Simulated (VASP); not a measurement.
Write the native input for VASP 6.6.1 that does the following.

| Property | Result |
| --- | --- |
| Task | single point |
| Functional | PBE |
| Potentials or basis | VASP PAW PBE potentials, release 64 (P, Si, Mg) |
| Cutoff | 520 eV |
| k mesh | 3 × 3 × 3 |
| Occupations | methfessel-paxton, width 0.15 eV |
| Spin | no spin polarisation |
| Dipole correction | no |
| Further INCAR settings | ALGO = Normal; EDIFF = 1e-07; NBANDS = 24 |

The structure of MgSi2P4 (a cell with a defect) lies in POSCAR:

```
MgSi2P4
1.0
    0.0000000000      5.7294450000      0.0000002800
    5.7294450000      0.0000000000      0.0000002800
    2.8647227500      2.8647227500     -5.0492007200
P Si Mg
4 2 1
Direct
    0.6392367717      0.1260369766      0.2501142823
    0.8700495480      0.8874400632      0.7574471098
    0.0360046628      0.6260372052      0.2502016171
    0.3773682690      0.3645755814      0.7427948334
   -0.0027438678      0.0342574473     -0.0262748499
    0.7208517564      0.2177550341      0.5265380424
    0.4728848547      0.6259883403      0.2501160833
```

One way to write it, as run:

INCAR

```
ALGO = Normal
EDIFF = 1E-7
ENCUT = 520
GGA = PE
ISIF = 2
ISMEAR = 1
LASPH = True
LCHARG = False
LREAL = False
LWAVE = False
NBANDS = 24
NELM = 100
PREC = Accurate
SIGMA = 0.15
```

KPOINTS

```
k-points
0
Gamma
  3 3 3
```

Potentials or basis: VASP PAW PBE potentials, release 64 (P, Si, Mg).

Launch:

```console
$ cat potpaw_PBE.64/P/POTCAR potpaw_PBE.64/Si/POTCAR potpaw_PBE.64/Mg/POTCAR > POTCAR
$ mpirun -np 1 vasp_std > vasp.out
```

It gave:

```json
{"Pressure": "-2.8 GPa", "Largest force": "0.025 eV/Å", "Band gap on the k mesh": "none (metal or under the smearing width)"}
```

Caveat: the k mesh is coarse (spacing up to 0.42 Å⁻¹), so the values aren't converged.

It took 50 s on 1 thread of AMD EPYC 9R45 96-Core Processor (Zen 5), with other jobs on the host, peak memory 0.3 GiB.
